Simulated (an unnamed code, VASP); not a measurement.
# Si57O97 (amorphous SiO1.7): VASP beside the unnamed code

Aim: how closely do two programs agree when they are given the same cell, functional and k mesh? Of the first pair: The structure shown is the start of the unnamed-code relaxation below; VASP solves that cell, so the two are compared at the walk's first step.

Method: plane waves, with VASP 6.6.1 beside it; PBE, in the unnamed code.

## 1. Set-up

The cell holds 154 atoms: 57 Si and 97 O. Its edges and angles: a = 13.001 Å, b = 13.122 Å, c = 12.836 Å, α = 89.1°, β = 90.3°, γ = 89.2°. As first built, before any earlier steps moved the atoms or strained the cell (in the runner's words): 154 atoms (57 Si, 97 O) placed at random at 2.22 g/cm^3, melted at 5000 K for 10 ps at fixed volume with the Tersoff Si-O potential (Munetoh et al., Comput. Mater. Sci. 39, 334 (2007)). Quenched from 5000 K to 100 K at 30 K/ps and fixed volume, held 5 ps.

## 2. The unnamed code: relaxation, PBE

The unnamed code runs on its PAW soft_1 files.

The two programs are compared at the cell with which this relaxation starts, whose forces are those of its first step.

input.yaml reads:

```yaml
crystal:
  lattice:
    - [13.00024, 0.08578, -0.03525]
    - [0.08578, 13.12108, 0.0999]
    - [-0.03525, 0.0999, 12.83518]
  atoms:
    - { symbol: Si, position: [0.1822, 0.22914, 0.9151] }
    - { symbol: Si, position: [0.88878, 0.22939, 0.75231] }
    - { symbol: Si, position: [0.75203, 0.01368, 0.1485] }
    - { symbol: Si, position: [0.93575, 0.59332, 0.52899] }
    - { symbol: Si, position: [0.54348, 0.16863, 0.62175] }
    - { symbol: Si, position: [0.02973, 0.16712, 0.09259] }
    - { symbol: Si, position: [0.21237, 0.53366, 0.16993] }
    - { symbol: Si, position: [0.31897, 0.08794, 0.07487] }
    - { symbol: Si, position: [0.74736, 0.90557, 0.35756] }
    - { symbol: Si, position: [0.32864, 0.41946, 0.86575] }
    - { symbol: Si, position: [0.74151, 0.07176, 0.52556] }
    - { symbol: Si, position: [0.0799, 0.60838, 0.34808] }
    - { symbol: Si, position: [0.48067, 0.37459, 0.28404] }
    - { symbol: Si, position: [0.56439, 0.40607, 0.82404] }
    - { symbol: Si, position: [0.64912, 0.32835, 0.128] }
    - { symbol: Si, position: [0.3643, 0.9063, 0.83876] }
    - { symbol: Si, position: [0.50046, 0.96884, 0.29458] }
    - { symbol: Si, position: [0.04804, 0.35483, 0.86909] }
    - { symbol: Si, position: [0.73749, 0.07806, 0.83737] }
    - { symbol: Si, position: [0.92933, 0.14755, 0.41811] }
    - { symbol: Si, position: [0.01873, 0.63724, 0.12626] }
    - { symbol: Si, position: [0.57838, 0.59918, 0.71871] }
    - { symbol: Si, position: [0.93999, 0.38068, 0.57362] }
    - { symbol: Si, position: [0.279, 0.9122, 0.07007] }
    - { symbol: Si, position: [0.08815, 0.13035, 0.70868] }
    - { symbol: Si, position: [0.52472, 0.06057, 0.86546] }
    - { symbol: Si, position: [0.39444, 0.40016, 0.6432] }
    - { symbol: Si, position: [0.22729, 0.53475, 0.49015] }
    - { symbol: Si, position: [0.84841, 0.21674, 0.21169] }
    - { symbol: Si, position: [0.40997, 0.6703, 0.561] }
[... 118 atom lines left out ...]
    - { symbol: O, position: [0.42398, 0.87624, 0.33258] }
    - { symbol: O, position: [0.38441, 0.68106, 0.30417] }
    - { symbol: O, position: [0.15917, 0.15021, 0.80982] }
    - { symbol: O, position: [0.86553, 0.85814, 0.38026] }
    - { symbol: O, position: [0.05668, 0.3395, 0.55193] }
    - { symbol: O, position: [0.77124, 0.803, 0.59397] }
kpoints:
  mp_grid: { grid: [1, 1, 1] }
hamiltonian:
  xc: pbe
  pseudopotentials: { kind: paw, paw: { folder: soft_1 } }
scf:
  occupations: { method: gaussian, width: 0.025 }
output:
  forces: true
  eigenvalues: true
  stress: true
relax:
  f_tol: 0.05
  max_steps: 70
```

Launch:

```sh
$ dft run input.yaml --threads 4 --pin off --max-ram 15872MiB --backend cpu --events-out ev --progress --plain --runs-dir out
```

Numbers of over 12 decimals in the logs are rounded to 6 here.

Log:

```text
Warning: output.stress: scf.convergence.dr2_threshold = 1e-7 eV (the SCF's general default) is looser than the 1.08e-8 eV advised for a printed stress (1e-10 eV for each atom of the cell: 154, of which 108 are counted). What an SCF threshold leaves in a stress goes as its square root, and in the free energy as the threshold itself, and one threshold admits the most on a small cell: [figures from the program's tests c [...]
Engine: dft, aarch64-unknown-linux-gnu
Pseudopotentials: kind: paw
Pseudopotential: Si, paw, valence charge 4, recommended cutoff 420 eV (normal), soft_1/Si.paw
Pseudopotential: O, paw, valence charge 6, recommended cutoff 420 eV (normal), soft_1/O.paw
Functional definition: PBE
  parameter kappa = 0.804
  parameter beta = 0.066725
  exchange = pbe_x(kappa = kappa, mu = beta*pi^2/3)
  correlation = pbe_c(beta = beta)
Crystal: 154 atoms, lattice volume = 2189.148 Å³
Basis set: ecut = 420 eV, 42813 PW (Γ), exchange–correlation on 180×180×180 points (8 copies of the dense FFT grid, shifted against one another)
Bands: 559, of which v1, the nominal top of the filled ones, is band 405 counted from 1 (404 counted from 0)
Symmetry: 1 space group operations
Space group: P1 (ITA 1), of the structure as read, at distance tolerance 1.3e-4 Å
k-points: 1
Non-local potential: Si, projectors of the file, l = 0: 2, l = 1: 2, l = 2: 1
Non-local potential: O, projectors of the file, l = 0: 2, l = 1: 2, l = 2: 1
PAW form: soft (Blöchl's): semilocal exchange-correlation on the pseudo side does not see the compensation charge
PAW one-centre angular grid: Si, 110 points (default); XC on 64 Gauss nodes
PAW one-centre angular grid: O, 110 points (default); XC on 64 Gauss nodes
Initial density: superposition of atomic densities (chi_scale 0.1, normalization cell, long waves kept (reshape's long-wave potential 0.73 eV rms))
Initial wavefunctions: pseudopotential atomic-orbital guess
Functional: x = pbe(κ = 0.804, μ = 0.219515), c = pbe(β = 0.066725)
SCF iter   1: F=—  HF=-91483.739496 eV  |F-HF|=—  |Δ(HF+E_count)|=         —  Δρ=1.15e-1  dr2=2.74e2  ethr=3.10e-3  ⟨swp⟩=6.0  Hψ=2518  notcnv=0  defer=102
preconditioner: auto → Resta (q_TF=auto, 2.312 Å⁻¹)  ε∞=2.8  [insulator: Δε(μ)=1.690 eV  Ē_g=16.608 eV  σ=0.025 eV  W_gap=1.00  n_scr=460 (ndim 8)  ℏωp=22.6 eV  f_vac=0.104  D(μ)=0.00/eV (n_scr^D=0)  ε∞_Penn≈2.8]
SCF iter   2: F=—  HF=-91411.421685 eV  |F-HF|=—  |Δ(HF+E_count)|=    7.23e1  Δρ=4.12e-2  dr2=2.38e1  ethr=3.10e-3  ⟨swp⟩=3.0  Hψ=1358  notcnv=0  defer=150
SCF iter   3: F=—  HF=-91407.736051 eV  |F-HF|=—  |Δ(HF+E_count)|=    3.69e0  Δρ=1.97e-2  dr2=6.95e0  ethr=2.93e-3  ⟨swp⟩=3.0  Hψ=655  notcnv=0  defer=147
SCF iter   4: F=—  HF=-91407.266097 eV  |F-HF|=—  |Δ(HF+E_count)|=   4.70e-1  Δρ=7.33e-3  dr2=9.95e-1  ethr=8.58e-4  ⟨swp⟩=4.0  Hψ=979  notcnv=0  defer=146
SCF iter   5: F=—  HF=-91407.113894 eV  |F-HF|=—  |Δ(HF+E_count)|=   1.52e-1  Δρ=1.97e-3  dr2=9.90e-2  ethr=1.23e-4  ⟨swp⟩=3.0  Hψ=1031  notcnv=0  defer=146
SCF iter   6: F=—  HF=-91407.157397 eV  |F-HF|=—  |Δ(HF+E_count)|=   4.35e-2  Δρ=1.09e-3  dr2=3.12e-2  ethr=1.22e-5  ⟨swp⟩=3.0  Hψ=753  notcnv=0  defer=146
SCF iter   7: F=—  HF=-91407.158813 eV  |F-HF|=—  |Δ(HF+E_count)|=   1.42e-3  Δρ=2.79e-4  dr2=3.13e-3  ethr=3.85e-6  ⟨swp⟩=2.0  Hψ=898  notcnv=0  defer=146
SCF iter   8: F=—  HF=-91407.160662 eV  |F-HF|=—  |Δ(HF+E_count)|=   1.85e-3  Δρ=1.64e-4  dr2=1.04e-3  ethr=3.86e-7  ⟨swp⟩=3.0  Hψ=752  notcnv=0  defer=146
SCF iter   9: F=—  HF=-91407.160654 eV  |F-HF|=—  |Δ(HF+E_count)|=   7.87e-6  Δρ=5.23e-5  dr2=8.44e-5  ethr=1.28e-7  ⟨swp⟩=2.0  Hψ=744  notcnv=0  defer=146
SCF iter  10: F=-91407.160677 eV  HF=-91407.160680 eV  |F-HF|=3.25e-6  |Δ(HF+E_count)|=   2.56e-5  Δρ=2.29e-5  dr2=1.37e-5  ethr=7.72e-9  ⟨swp⟩=22.0  Hψ=3984  notcnv=0
SCF 1 converged in 10 iterations: F = -91407.160677 eV  dr2 = 1.37e-5
  greatest PAW one-centre occupation: 0.871 electrons in one spin orbital (limit 2), on the O atom at site 126 (counted from 0), in its partial waves of l = 0
[...]
- { symbol: Si, position: [0.822209, 0.894902, 0.657969] }
    - { symbol: Si, position: [0.248132, 0.356258, 0.312853] }
    - { symbol: Si, position: [0.201527, 0.924855, 0.408151] }
    - { symbol: Si, position: [0.343701, 0.796822, 0.278032] }
    - { symbol: Si, position: [0.967996, 0.917413, 0.355007] }
    - { symbol: Si, position: [0.893258, 0.478881, 0.997492] }
    - { symbol: Si, position: [0.155819, 0.510948, 0.726125] }
    - { symbol: Si, position: [0.108824, 0.226428, 0.558502] }
    - { symbol: Si, position: [0.479552, 0.595378, 0.327296] }
    - { symbol: Si, position: [0.630704, 0.198793, 0.917799] }
    - { symbol: O, position: [0.966810, 0.762767, 0.780823] }
    - { symbol: O, position: [0.986195, 0.559655, 0.416573] }
    - { symbol: O, position: [0.489078, 0.739243, 0.492229] }
    - { symbol: O, position: [0.073834, 0.427393, 0.763726] }
    - { symbol: O, position: [0.265896, 0.140115, 0.975817] }
    - { symbol: O, position: [0.613221, 0.291866, 0.827051] }
    - { symbol: O, position: [0.873171, 0.386079, 0.463186] }
    - { symbol: O, position: [0.403877, 0.682093, 0.953084] }
    - { symbol: O, position: [0.024721, 0.753774, 0.080548] }
    - { symbol: O, position: [0.936009, 0.249559, 0.126403] }
    - { symbol: O, position: [0.261854, 0.497232, 0.794319] }
    - { symbol: O, position: [0.944329, 0.035712, 0.363935] }
    - { symbol: O, position: [0.673357, 0.449795, 0.114314] }
    - { symbol: O, position: [0.313023, 0.585749, 0.119766] }
    - { symbol: O, position: [0.841050, 0.145320, 0.506574] }
    - { symbol: O, position: [0.934195, 0.292857, 0.845859] }
    - { symbol: O, position: [0.556643, 0.650580, 0.825520] }
    - { symbol: O, position: [0.454094, 0.822880, 0.820652] }
    - { symbol: O, position: [0.643111, 0.264993, 0.025538] }
    - { symbol: O, position: [0.024099, 0.881456, 0.250598] }
    - { symbol: O, position: [0.741844, 0.922863, 0.232026] }
    - { symbol: O, position: [0.123151, 0.817634, 0.641559] }
    - { symbol: O, position: [0.370089, 0.476672, 0.968463] }
    - { symbol: O, position: [0.182217, 0.500326, 0.602919] }
[...]
- { symbol: O, position: [0.730515, 0.012050, 0.415983] }
    - { symbol: O, position: [0.817171, 0.624011, 0.502381] }
    - { symbol: O, position: [0.417868, 0.878106, 0.336942] }
    - { symbol: O, position: [0.383807, 0.678986, 0.304316] }
    - { symbol: O, position: [0.160832, 0.148475, 0.811166] }
    - { symbol: O, position: [0.863554, 0.855393, 0.382638] }
    - { symbol: O, position: [0.057008, 0.340369, 0.549207] }
    - { symbol: O, position: [0.771335, 0.804398, 0.588172] }
```

The job ended after 5.7 min (4 threads of Arm Neoverse V2, shared host; peak memory 3.1 GiB).

## 3. VASP: single point, PBE, start cell, pair 1

The same cell, functional, mesh and smearing now go to VASP, with its own data sets.

Lines of VASP's logs that name or quote its potential files are left out.

INCAR reads:

```
SYSTEM = Si57O97
PREC = Accurate
ENCUT = 520
EDIFF = 1E-06
NELM = 120
ISMEAR = 0
SIGMA = 0.025
LREAL = Auto
ALGO = Normal
GGA = PE
NBANDS = 512
LORBIT = 11
LWAVE = .FALSE.
LCHARG = .FALSE.
ISIF = 2
LASPH = .TRUE.
GGA_COMPAT = .FALSE.
EFERMI = MIDGAP
```

POSCAR reads:

```
Si57O97
1.0
   13.0002400000      0.0857800000     -0.0352500000
    0.0857800000     13.1210800000      0.0999000000
   -0.0352500000      0.0999000000     12.8351800000
Si O
57 97
Direct
    0.1821967598      0.2291391408      0.9150967447
    0.8887791345      0.2293869801      0.7523083981
    0.7520293065      0.0136768949      0.1485014399
    0.9357482696      0.5933189321      0.5289923916
    0.5434785801      0.1686269180      0.6217530094
    0.0297323998      0.1671203495      0.0925933835
    0.2123662776      0.5336608940      0.1699293027
    0.3189707035      0.0879393517      0.0748691157
    0.7473572937      0.9055711273      0.3575624019
    0.3286429164      0.4194563557      0.8657518611
    0.7415071038      0.0717616220      0.5255609301
    0.0798972244      0.6083777751      0.3480776614
    0.4806665371      0.3745875104      0.2840413771
    0.5643907250      0.4060690705      0.8240420838
    0.6491223170      0.3283518790      0.1279981433
    0.3643027845      0.9063017864      0.8387573937
    0.5004581960      0.9688411635      0.2945773974
    0.0480374308      0.3548303271      0.8690914946
    0.7374880480      0.0780564543      0.8373703068
    0.9293275784      0.1475498267      0.4181101137
    0.0187295221      0.6372402099      0.1262623445
    0.5783767649      0.5991799488      0.7187066877
    0.9399876574      0.3806823303      0.5736191000
    0.2789964997      0.9122013843      0.0700734784
    0.0881521904      0.1303506102      0.7086838937
    0.5247219968      0.0605689326      0.8654608361
    0.3944425129      0.4001582740      0.6432031562
    0.2272886306      0.5347530073      0.4901520741
    0.8484127957      0.2167409630      0.2116880425
    0.4099675538      0.6703022507      0.5609962744
[... 118 atom lines left out ...]
    0.4239813722      0.8762393228      0.3325788213
    0.3844083487      0.6810596833      0.3041727916
    0.1591709855      0.1502121126      0.8098214896
    0.8655296029      0.8581433148      0.3802581188
    0.0566784271      0.3394995397      0.5519269625
    0.7712362323      0.8029983893      0.5939664686
```

KPOINTS reads:

```
Automatic mesh
0
Gamma
1 1 1
0 0 0
```

Potentials, in the order of the species: Si and O (PBE family, release 64).

Launch:

```sh
$ export OMP_NUM_THREADS=3
$ mpirun -np 1 vasp_gam
```

Log:

```text
[banner, memory and clock lines left out]
running    1 mpi-ranks, on    1 nodes
[...]
Offloading initialized ...    1 GPUs detected
[...]
LDA part: xc-table for (Slater+PW92), standard interpolation
 POSCAR, INCAR and KPOINTS ok, starting setup
[...]
entering main loop
       N       E                     dE             d eps       ncg     rms          rms(c)
DAV:   1     0.740941337569E+04    0.74094E+04   -0.47226E+05  1048   0.153E+03
DAV:   2    -0.602686923561E+03   -0.80121E+04   -0.77322E+04  1264   0.371E+02
DAV:   3    -0.129707824647E+04   -0.69439E+03   -0.68912E+03  1200   0.116E+02
DAV:   4    -0.131268121852E+04   -0.15603E+02   -0.15523E+02  1216   0.186E+01
[...]
DAV:  18    -0.115563817944E+04    0.21578E-05   -0.54679E-05  1200   0.142E-02    0.124E-02
DAV:  19    -0.115563817815E+04    0.12857E-05   -0.66538E-06  1192   0.764E-03    0.666E-03
DAV:  20    -0.115563817830E+04   -0.14850E-06   -0.35619E-06  1016   0.343E-03
   1 F= -.11556382E+04 E0= -.11556381E+04  d E =-.222475E-03
```

OUTCAR, selected parts (step 3):

```text
  Total       68.0357146     62.7589923     64.2858742      0.4385410      1.4992556     -2.0024170
  in kB       49.7934758     45.9315873     47.0490704      0.3209561      1.0972641     -1.4655142
  external PRESSURE =      47.5913778 kB  Pullay stress =       0.0000000 kB

  FREE ENERGIE OF THE ION-ELECTRON SYSTEM (eV)
  ---------------------------------------------------
  free  energy   TOTEN  =     -1155.6381782995 eV

  energy  without entropy=    -1155.6379558244  energy(sigma->0) =    -1155.63806706

[... 3 further parts left out ...]
[key lines of the parts left out:]
E-fermi :   4.5389
```

The run ends at a pressure of 4.76 GPa, with forces up to 0.67 eV/Å.

(Part 1 of 2 ends here.)

[Lines on the potential files, build, host, timing and source positions are cut from VASP's logs without a mark.]

[Logs are printed without paths, hosts, clocks, repeated set-up lines and the standing remarks that a program may print on its own settings, such as how far it seeks lower states.]

[Hosts, paths, dates, database ids (printed as entryN), source tags and the programs' standing remarks are cut or masked in the printed files.]

[VASP runs that did not converge can be left out without a line of their own.]
